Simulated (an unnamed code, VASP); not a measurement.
# NiClO: VASP beside the unnamed code, part 3 of 3

Wanted: the spread between two codes on one cell, functional and k mesh. The cell is taken from a series of runs on this material, whose earlier steps may have relaxed, scaled, displaced or heated it; both programs get it as it stands.

VASP 6.6.1 and the unnamed code.

So far. Step 6 (VASP: single point, PBE, DFT+U, pair 2): The run ends at a pressure of 11.37 GPa, with forces up to 0.74 eV/Å.

The structure was built from a prototype and need not be the compound's stable phase.

## (8) the unnamed code: single point, PBE, DFT+U, pair 3

Level of this step: the unnamed code beside VASP: Kohn-Sham DFT, plane waves, PBE, DFT+U (unnamed code).

A single point takes one fixed geometry, so differences don't come from the geometry; what else differs is listed under the comparison.

The cell is taken from a series of runs on this material, whose earlier steps may have relaxed, scaled, displaced or heated it; both programs get it as it stands.

File input.yaml:

```yaml
crystal:
  lattice:
    - [3.03431, 0.0, 0.0]
    - [0.0, 3.677763, 0.0]
    - [0.0, 0.0, 7.564156]
  atoms:
    - { symbol: Ni, position: [0.0, 0.0, 0.10604032], spin: 1.3335 }
    - { symbol: Ni, position: [0.5, 0.5, 0.89395968], spin: 1.3335 }
    - { symbol: Cl, position: [0.0, 0.5, 0.68142194] }
    - { symbol: Cl, position: [0.5, 0.0, 0.31857806] }
    - { symbol: O, position: [0.5, 0.0, 0.9478179] }
    - { symbol: O, position: [0.0, 0.5, 0.0521821] }
magnetization:
  spin_polarized: true
  initial_magnetization: 2.667
  spin_locking: { lock_magnetization: hard }
kpoints:
  mp_grid: { grid: [13, 11, 5] }
hamiltonian:
  xc: pbe
  hubbard:
    projectors: ortho-atomic
    sites: [{ species: Ni, l: d, u_eff: 3.0 }]
  pseudopotentials: { kind: paw, paw: { folder: soft_1 } }
scf:
  occupations: { method: fermi_dirac, width: 0.02 }
  max_iter: 120
  convergence: { dr2_threshold: 1.0e-08 }
basis:
  ecutwfc: 420.0
```

The run is started by

```
$ dft run input.yaml --threads 1 --pin off --max-ram 2560MiB --backend cpu --events-out ev --progress --plain --runs-dir out
```

Numbers of over 12 decimals in the logs are rounded to 6 here.

Log:

```text
[...]
Crystal: 6 atoms, lattice volume = 84.412 Å³
Basis set: ecut = 420 eV, 1627 PW (Γ)
Bands: 39, of which v1, the nominal top of the filled ones, is band 31 counted from 1 (30 counted from 0)
Symmetry: 8 space group operations
[...]
k-points: 126 of 715
[...]
Starting moments: Σ|m| = 2.667 μB on 2 of 6 sites
[...]
Per-site moments (μB) at R_I (Å): [(1.075251, 0.776931), (1.075251, 0.776931), (0.104880, 0.911836), (0.104880, 0.911836), (0.053765, 0.776931), (0.053765, 0.776931)]
Free energy (F): -14968.976994 eV
[...]
Internal energy: -14968.971881 eV  (E = F + TS)
E sigma→0 (E₀):  -14968.974438 eV
Entropy (-TS):   -0.005113 eV (-0.852 meV/atom)
Fermi energy:    6.928486 (↑ 7.427107, ↓ 6.429865) eV
[...]
Occupation matrices written to <dir>
[key lines of the parts left out:]
SCF converged after 15 iterations
Magnetization: 2.6670 μB (32.3335 up, 29.6665 down)
```

Wall time 70 s (1 thread of Arm Neoverse V1, shared host); peak memory 0.87 GiB.

## (9) VASP: single point, PBE, DFT+U, pair 3

The same cell, functional, mesh and smearing now go to VASP, with its own data sets.

File INCAR:

```
SYSTEM = NiClO
PREC = Accurate
ENCUT = 520
EDIFF = 1E-06
NELM = 200
ISMEAR = -1
SIGMA = 0.02
LREAL = .FALSE.
ALGO = Normal
GGA = PE
NBANDS = 34
ISPIN = 2
MAGMOM = 1.08 1.08 0.1 0.1 0.05 0.05
LDAU = .TRUE.
LDAUTYPE = 2
LDAUL = 2 -1 -1
LDAUU = 3 0 0
LDAUJ = 0 0 0
LDAUPRINT = 1
LASPH = .TRUE.
LMAXMIX = 4
LORBIT = 11
LWAVE = .FALSE.
LCHARG = .FALSE.
ISIF = 2
NUPDOWN = 2.667
GGA_COMPAT = .FALSE.
KPAR = 2
```

File POSCAR:

```
NiClO
1.0
    3.0343100000      0.0000000000      0.0000000000
    0.0000000000      3.6777630000      0.0000000000
    0.0000000000      0.0000000000      7.5641560000
Ni Cl O
2 2 2
Direct
    0.0000000000      0.0000000000      0.1060403200
    0.5000000000      0.5000000000      0.8939596800
    0.0000000000      0.5000000000      0.6814219400
    0.5000000000      0.0000000000      0.3185780600
    0.5000000000      0.0000000000      0.9478179000
    0.0000000000      0.5000000000      0.0521821000
```

File KPOINTS:

```
Automatic mesh
0
Gamma
13 11 5
0 0 0
```

Potentials, in the order of the species: Ni, Cl and O (PBE family, release 64).

The run is started by

```
$ mpirun -np 2 vasp_std
```

Log:

```text
[... set-up lines as in an earlier step ...]
 entering main loop
       N       E                     dE             d eps       ncg     rms          rms(c)
DAV:   1     0.454180776574E+03    0.45418E+03   -0.20843E+04 17136   0.151E+03
DAV:   2     0.278907736601E+02   -0.42629E+03   -0.39125E+03 18502   0.372E+02
DAV:   3    -0.288577217023E+02   -0.56748E+02   -0.55026E+02 19304   0.152E+02
DAV:   4    -0.305390780434E+02   -0.16814E+01   -0.16718E+01 21406   0.272E+01
[...]
DAV:  15    -0.248562603516E+02   -0.12753E-04   -0.37791E-05 19322   0.456E-02    0.195E-02
DAV:  16    -0.248562636118E+02   -0.32601E-05   -0.60825E-06 20370   0.334E-02    0.787E-03
DAV:  17    -0.248562638086E+02   -0.19687E-06   -0.21530E-06 16168   0.191E-02
   1 F= -.24856264E+02 E0= -.24853570E+02  d E =-.538706E-02  mag=     2.6670
```

From OUTCAR (step 9):

```text
  Total        7.5913133      5.4607149      6.5670673      0.0000000      0.0000000      0.0000000
  in kB      144.0865145    103.6468051    124.6458681      0.0000000      0.0000000      0.0000000
  external PRESSURE =     124.1263959 kB  Pullay stress =       0.0000000 kB

 POSITION                                       TOTAL-FORCE (eV/Angst)
 -----------------------------------------------------------------------------------
      0.00000      0.00000      0.80211         0.000000      0.000000      0.743430
      1.51716      1.83888      6.76205         0.000000      0.000000     -0.743430
      0.00000      1.83888      5.15438         0.000000      0.000000     -0.809297
      1.51716      0.00000      2.40977         0.000000      0.000000      0.809297
      1.51716      0.00000      7.16944         0.000000      0.000000     -0.663412
      0.00000      1.83888      0.39471         0.000000      0.000000      0.663412
 -----------------------------------------------------------------------------------
    total drift:                                0.000000      0.000000     -0.000000

  FREE ENERGIE OF THE ION-ELECTRON SYSTEM (eV)
  ---------------------------------------------------
  free  energy   TOTEN  =       -24.8562638086 eV

  energy  without entropy=      -24.8508767490  energy(sigma->0) =      -24.85357028

 magnetization (x)
# of ion       s       p       d       tot
------------------------------------------
    1        0.003   0.010   1.109   1.121
    2        0.003   0.010   1.109   1.121
    3        0.007   0.098   0.000   0.105
    4        0.007   0.098   0.000   0.105
    5        0.019   0.032   0.000   0.051
    6        0.019   0.032   0.000   0.051
--------------------------------------------------
tot          0.059   0.278   2.217   2.554

[... 2 parts as in an earlier step ...]

[... 1 further part left out ...]
[key lines of the parts left out:]
E-fermi :   2.9400
```

The run ends at a pressure of 12.41 GPa, with forces up to 0.81 eV/Å.

## (10) Comparison

What differs besides the data sets and the points named for the pairs above, as far as they apply: the data sets hold 62 valence electrons in the unnamed code (on its PAW soft_1 files) and 46 in VASP. Total energies have different zeros and are not compared.

Compared:

```csv
quantity,unnamed code,VASP,difference
"total moment, fixed by the input (μB)",2.67,2.67,0.00
moment on Ni1 (μB),1.07,1.12,-0.05
moment on Ni2 (μB),1.07,1.12,-0.05
moment on Cl3 (μB),0.10,0.10,0.00
moment on Cl4 (μB),0.10,0.10,0.00
moment on O5 (μB),0.05,0.05,0.00
moment on O6 (μB),0.05,0.05,0.00
```

## (11) What came out

* difference in total moment (single point, PBE, DFT+U, pair 1): 1.0e-4 μB
* difference in total moment (single point, PBE, DFT+U, pair 2): 0 μB
* difference in moment on Ni1 (single point, PBE, DFT+U, pair 3): -0.046 μB

**Reading.** The difference in total moment is 1.0e-4 μB (single point, PBE, DFT+U, pair 1). The data sets hold unlike numbers of valence electrons (62 in the unnamed code and 46 in VASP), so part of the differences may come from the potentials. Pairs 1 and 2 hold one cell, so they aren't independent. 2 further pairs of this series are not shown here. How closely two codes agree says nothing of how well the functional describes the real material.

[Lines on the potential files, build, host, timing and source positions are cut from VASP's logs without a mark.]

[Logs are printed without paths, hosts, clocks, repeated set-up lines and the standing remarks that a program may print on its own settings, such as how far it seeks lower states.]

[Hosts, paths, dates, database ids (printed as entryN), source tags and the programs' standing remarks are cut or masked in the printed files.]

[VASP runs that did not converge can be left out without a line of their own.]
